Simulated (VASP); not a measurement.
# Be3N2 (P-3m1) in VASP: a series of runs

The runs below take Be3N2 through single point, with PBEsol.

Program: VASP 6.6.1. These are calculated values, not measurements. Logs are shortened: lines on timing, memory, paths and dates and some standing lists are left out, and cuts for length are marked.

## 1. The cell of the first run

Symmetry: P-3m1, No. 164, trigonal system. Conventional cell: a = 2.975 Å, b = 2.975 Å, c = 4.188 Å, α = 90.00°, β = 90.00°, γ = 120.00°. Be (site symmetry -3m) has 6 N at 2.02 Å and 6 Be at 2.26 Å within 2.7 Å. Be (site symmetry 3m) has 4 N at 1.66 to 1.77 Å and 6 Be at 2.13 to 2.26 Å within 2.3 Å. N (site symmetry 3m) has 7 Be at 1.66 to 2.02 Å within 2.2 Å.

## 2. Single point, PBEsol

Contents of INCAR:

```
ALGO = Normal
EDIFF = 1E-6
ENCUT = 600
GGA = PS
GGA_COMPAT = F
ISIF = 2
ISMEAR = 0
LASPH = T
LCHARG = T
LELF = T
LREAL = F
LVHAR = T
LWAVE = F
NBANDS = 16
NELM = 120
PREC = Accurate
SIGMA = 0.05
```

Contents of KPOINTS:

```
k-points
0
Gamma
  12 12 6
```

Contents of POSCAR:

```
Be3N2
1.0
    2.9746354870      0.0000000000      0.0000000000
   -1.4873177435      2.5761098987      0.0000000000
    0.0000000000      0.0000000000      4.1877987082
Be N
3 2
Direct
    0.0000000000      0.0000000000      0.0000000000
    0.6666666667      0.3333333333      0.6496330000
    0.3333333333      0.6666666667      0.3503670000
    0.3333333333      0.6666666667      0.7470580000
    0.6666666667      0.3333333333      0.2529420000
```

Potentials or basis: VASP PAW PBE potentials, release 64 (Be, N).

On the command line:

```console
cat potpaw_PBE.64/Be/POTCAR potpaw_PBE.64/N/POTCAR > POTCAR
mpirun -np 1 vasp_std > vasp.out
```

OUTCAR:

```text
EDIFF = 1E-6
   ENCUT = 600
   GGA = PS
   ISIF = 2
   ISMEAR = 0
   LASPH = T
   LREAL = F
   NELM = 120
   PREC = Accurate

 ion  position               nearest neighbor table
   1  0.000  0.000  0.000-   4 2.02   5 2.02   4 2.02   5 2.02   5 2.02   4 2.02   2 2.26   3 2.26
                             3 2.26   2 2.26   3 2.26   2 2.26
   2  0.667  0.333  0.650-   5 1.66   4 1.77   4 1.77   4 1.77   3 2.13   3 2.13   3 2.13   1 2.26
                             1 2.26   1 2.26
   3  0.333  0.667  0.350-   4 1.66   5 1.77   5 1.77   5 1.77   2 2.13   2 2.13   2 2.13   1 2.26
                             1 2.26   1 2.26
   4  0.333  0.667  0.747-   3 1.66   2 1.77   2 1.77   2 1.77   1 2.02   1 2.02   1 2.02
   5  0.667  0.333  0.253-   2 1.66   3 1.77   3 1.77   3 1.77   1 2.02   1 2.02   1 2.02

  LATTYP: Found a hexagonal cell.
 ALAT       =     2.9746354870
 C/A-ratio  =     1.4078359270

  Lattice vectors:

 A1 = (   2.9746354870,   0.0000000000,   0.0000000000)
 A2 = (  -1.4873177435,   2.5761098987,   0.0000000000)
 A3 = (   0.0000000000,   0.0000000000,   4.1877987082)

Analysis of symmetry for initial positions (statically):
=====================================================================
 Subroutine PRICEL returns:
 Original cell was already a primitive cell.

 Routine SETGRP: Setting up the symmetry group for a
 hexagonal supercell.

 Subroutine GETGRP returns: Found 12 space group operations
 (whereof 12 operations were pure point group operations)
 out of a pool of 24 trial point group operations.

The static configuration has the point symmetry D_3d.

Analysis of symmetry for dynamics (positions and initial velocities):
=====================================================================
 Subroutine PRICEL returns:
 Original cell was already a primitive cell.

 Routine SETGRP: Setting up the symmetry group for a
 hexagonal supercell.

 Subroutine GETGRP returns: Found 12 space group operations
 (whereof 12 operations were pure point group operations)
 out of a pool of 24 trial point group operations.

The dynamic configuration has the point symmetry D_3d.

 Subroutine INISYM returns: Found 12 space group operations
 (whereof 12 operations are pure point group operations),
 and found     1 'primitive' translations

----------------------------------------------------------------------------------------

[... 101 lines left out ...]
   NSW    =      0    number of steps for IOM
   IBRION =     -1    ionic relax: 0-MD 1-quasi-New 2-CG
   NFREE  =      0    steps in history (QN), initial steepest desc. (CG)
   ISIF   =      2    stress and relaxation
   ISYM   =      2    0-nonsym 1-usesym 2-fastsym
   POTIM  = 0.5000    time-step for ionic-motion
   TEBEG  =    0.0;   TEEND  =   0.0 temperature during run
   PSTRESS=    0.0 pullay stress
   NELECT =      16.0000    total number of electrons
   NUPDOWN=      -1.0000    fix difference up-down
   EMIN   =  10.00;   EMAX   =-10.00  energy-range for DOS
   EFERMI =   0.00;   METHOD = LEGACY
   ISMEAR =     0;   SIGMA  =   0.05  broadening in eV -4-tet -1-fermi 0-gaus
   EFERMI_NEDOS =   21; number of points for ismear=-14 and -15
   IALGO  =     38    algorithm
   IMIX   =      4    mixing-type and parameters
     AMIX     =   0.40;   BMIX     =  1.00
     AMIX_MAG =   1.60;   BMIX_MAG =  1.00
  volume/ion in A,a.u.               =       6.42        43.31
  Fermi-wavevector in a.u.,A,eV,Ry     =   1.298136  2.453121 22.927952  1.685157
  Thomas-Fermi vector in A             =   2.429484
   LORBIT       =      0    0 simple, 1 ext, 2 COOP (PROOUT), +10 PAW based schemes
   GGA     = PS    functional components
   LHFCALC =     F    Hartree Fock is set to
   AEXX    =    0.0000 exact exchange contribution
   IVDW    =     0    specifies the selected vdW correction
   LEPSILON=     F    determine dielectric tensor
   LRPA    =     F    only Hartree local field effects (RPA)
 non-spin polarized calculation
 Gauss-broadening in eV      SIGMA  =   0.05
  energy-cutoff  :      600.00
  volume of cell :       32.09
 maximum number of plane-waves:      1096
   NGX = 11   NGY = 11   NGZ = 17

 number of electron      16.0000003 magnetization

 Free energy of the ion-electron system (eV)
  ---------------------------------------------------
  ext. energy  EPLUGINS =         0.00000000
  ---------------------------------------------------
  free energy    TOTEN  =       -33.32387967 eV

  energy without entropy =      -33.32387967  energy(sigma->0) =      -33.32387967

 E-fermi :   7.9087     XC(G=0): -11.8887

 val. band max:        7.6929303591   @ k =   0.0000   0.0000   0.0000
 cond. band min:      11.5815079144   @ k =   0.0000   0.0000   0.5000
 fundamental gap:      3.8885775553
 Fermi energy:         7.9087320083

 k-point     1 :       0.0000    0.0000    0.0000
  band No.  band energies     occupation
      1     -10.1005      2.00000
      2      -6.5084      2.00000
      3      -0.7554      2.00000
      4       4.6122      2.00000
      5       4.6122      2.00000
      6       6.3940      2.00000
[... 433 lines left out ...]
      3       0.2026      2.00000
      4       3.0910      2.00000
      5       3.8042      2.00000
      6       4.8516      2.00000
[... 8 lines left out ...]
     15      18.7657      0.00000
     16      21.1209      0.00000

 [... further k-points ...]

------------------------ aborting loop because EDIFF is reached ----------------------------------------

  FORCE on cell =-STRESS in cart. coord.  units (eV):
  Direction    XX          YY          ZZ          XY          YZ          ZX
  --------------------------------------------------------------------------------------
  -------------------------------------------------------------------------------------
  Total       -4.6844248     -4.6844248      7.7701908     -0.0000000      0.0000000     -0.0000000
  in kB     -233.8745215   -233.8745215    387.9344309     -0.0000000      0.0000000     -0.0000000
  external PRESSURE =     -26.6048707 kB  Pullay stress =       0.0000000 kB

 VOLUME and BASIS-vectors are now :
 -----------------------------------------------------------------------------
  energy-cutoff  :      600.00
  volume of cell :       32.09
      direct lattice vectors                 reciprocal lattice vectors
     2.974635487  0.000000000  0.000000000     0.336175644  0.194091098  0.000000000
    -1.487317744  2.576109899  0.000000000     0.000000000  0.388182197  0.000000000
     0.000000000  0.000000000  4.187798708     0.000000000  0.000000000  0.238788937

 POSITION                                       TOTAL-FORCE (eV/Angst)
 -----------------------------------------------------------------------------------
      0.00000      0.00000      0.00000        -0.000000      0.000000      0.000000
      1.48732      0.85870      2.72053        -0.000000     -0.000000      0.390743
     -0.00000      1.71741      1.46727         0.000000      0.000000     -0.390743
     -0.00000      1.71741      3.12853        -0.000000      0.000000      0.351680
      1.48732      0.85870      1.05927         0.000000      0.000000     -0.351680
 -----------------------------------------------------------------------------------
    total drift:                                0.000000     -0.000000     -0.000000

  FREE ENERGIE OF THE ION-ELECTRON SYSTEM (eV)
  ---------------------------------------------------
  free  energy   TOTEN  =       -33.3238796669 eV

  energy  without entropy=      -33.3238796669  energy(sigma->0) =      -33.32387967
```

stdout:

```text
POSCAR found type information on POSCAR BeN
 POSCAR found :  2 types and       5 ions
 scaLAPACK will be used
 -----------------------------------------------------------------------------
|                                                                             |
|                                                                             |
|     You enforced a specific xc type in the INCAR file but a different       |
|     I HOPE YOU KNOW WHAT YOU ARE DOING!                                     |
|                                                                             |
 -----------------------------------------------------------------------------

 LDA part: xc-table for (Slater+PW92), standard interpolation
 POSCAR, INCAR and KPOINTS ok, starting setup
 FFT: planning ... GRIDC
 FFT: planning ... GRID_SOFT
 FFT: planning ... GRID
 WAVECAR not read
 entering main loop
```

It took 58 s on 1 thread of Intel Xeon 8481C, shared host; peak memory 0.18 GiB.

What came out:

| Property | Result |
| --- | --- |
| Free energy | -33.3239 eV |
| Pressure | -2.7 GPa |
| Largest force | 0.391 eV/Å |
| Band gap on the k mesh | 3.89 eV (least direct gap 4.61 eV) |

Forces on the atoms (eV/Å):
```
Be   0.000  0.000  0.000
Be   0.000  0.000  0.391
Be   0.000  0.000 -0.391
N    0.000  0.000  0.352
N    0.000  0.000 -0.352
```

Levels at points of the mesh, in eV from the valence-band top:
```csv
k point,band 5,band 6,band 7,band 8,band 9,band 10,band 11,band 12
"(0.00, 0.00, 0.00)",-3.08,-1.30,-1.30,0.00,4.61,5.22,6.17,6.17
"(0.50, 0.00, 0.00)",-5.53,-5.19,-3.22,-1.81,4.58,6.29,7.55,7.84
"(0.00, 0.00, 0.50)",-2.63,-2.63,-1.64,-1.64,3.89,5.56,5.56,7.35
"(0.50, 0.00, 0.50)",-4.33,-3.75,-2.57,-2.22,4.31,5.68,8.01,8.42
```

Caveat: the stress differs along the axes, from -23 to 39 GPa; the PAW data sets were made with another functional, which shifts forces and pressure a little. A k mesh can miss the band edges.

## 3. Single point, PBEsol

Contents of INCAR:

```
SYSTEM = Be3N2
PREC = Accurate
ENCUT = 600
EDIFF = 1E-6
ISMEAR = 0
SIGMA = 0.05
LREAL = .FALSE.
LASPH = .TRUE.
NELM = 120
ALGO = Normal
ISIF = 2
LWAVE = .FALSE.
LCHARG = .TRUE.
GGA = PS
LELF = .TRUE.
LVHAR = .TRUE.
NBANDS = 16
GGA_COMPAT = .FALSE.
```

Contents of KPOINTS:

```
Automatic mesh
0
G
  12 12 6
  0 0 0
```

POSCAR: that of step 2 with these lines changed.

```diff
@@ -2,5 +2,5 @@
 1.0
-    2.9746354870      0.0000000000      0.0000000000
-   -1.4873177435      2.5761098987      0.0000000000
-    0.0000000000      0.0000000000      4.1877987082
+    3.0353590280      0.0000000000      0.0000000000
+   -1.5176795140      2.6286980278      0.0000000000
+    0.0000000000      0.0000000000      4.0219176384
 Be N
```

Potentials or basis: VASP PAW PBE potentials, release 64 (Be, N).

On the command line:

```console
cat potpaw_PBE.64/Be/POTCAR potpaw_PBE.64/N/POTCAR > POTCAR
mpirun -np 1 vasp_std > vasp.out
```

It took 37 s on 1 thread of Intel Xeon 8481C, shared host; peak memory 0.18 GiB.

Results (log left out):

| Property | Result |
| --- | --- |
| Free energy | -32.7331 eV |
| Pressure | 0.8 GPa |
| Largest force | 1.093 eV/Å |
| Band gap on the k mesh | 3.19 eV (least direct gap 4.02 eV) |

Forces in eV/Å, atoms in the order of the input:
```
Be   0.000  0.000  0.000
Be   0.000  0.000  1.093
Be   0.000  0.000 -1.093
N    0.000  0.000  0.931
N    0.000  0.000 -0.931
```

Stress tensor (GPa, compression positive):
```
-27.04   0.00   0.00
  0.00 -27.04   0.00
  0.00   0.00  56.50
```

Levels at points of the mesh, in eV from the valence-band top:
```
           k point  band 6  band 7  band 8  band 9  band 10  band 11
(0.00, 0.00, 0.00)   -1.42   -1.42    0.00    4.02     4.74     5.74
(0.50, 0.00, 0.00)   -4.96   -3.25   -1.60    4.24     6.10     7.77
(0.00, 0.00, 0.50)   -2.90   -1.80   -1.80    3.19     4.98     4.98
(0.50, 0.00, 0.50)   -3.88   -2.51   -1.91    4.46     5.26     8.51
```

Caveat: the stress differs along the axes, from -27 to 57 GPa; the PAW data sets were made with another functional, which shifts forces and pressure a little. A k mesh can miss the band edges.
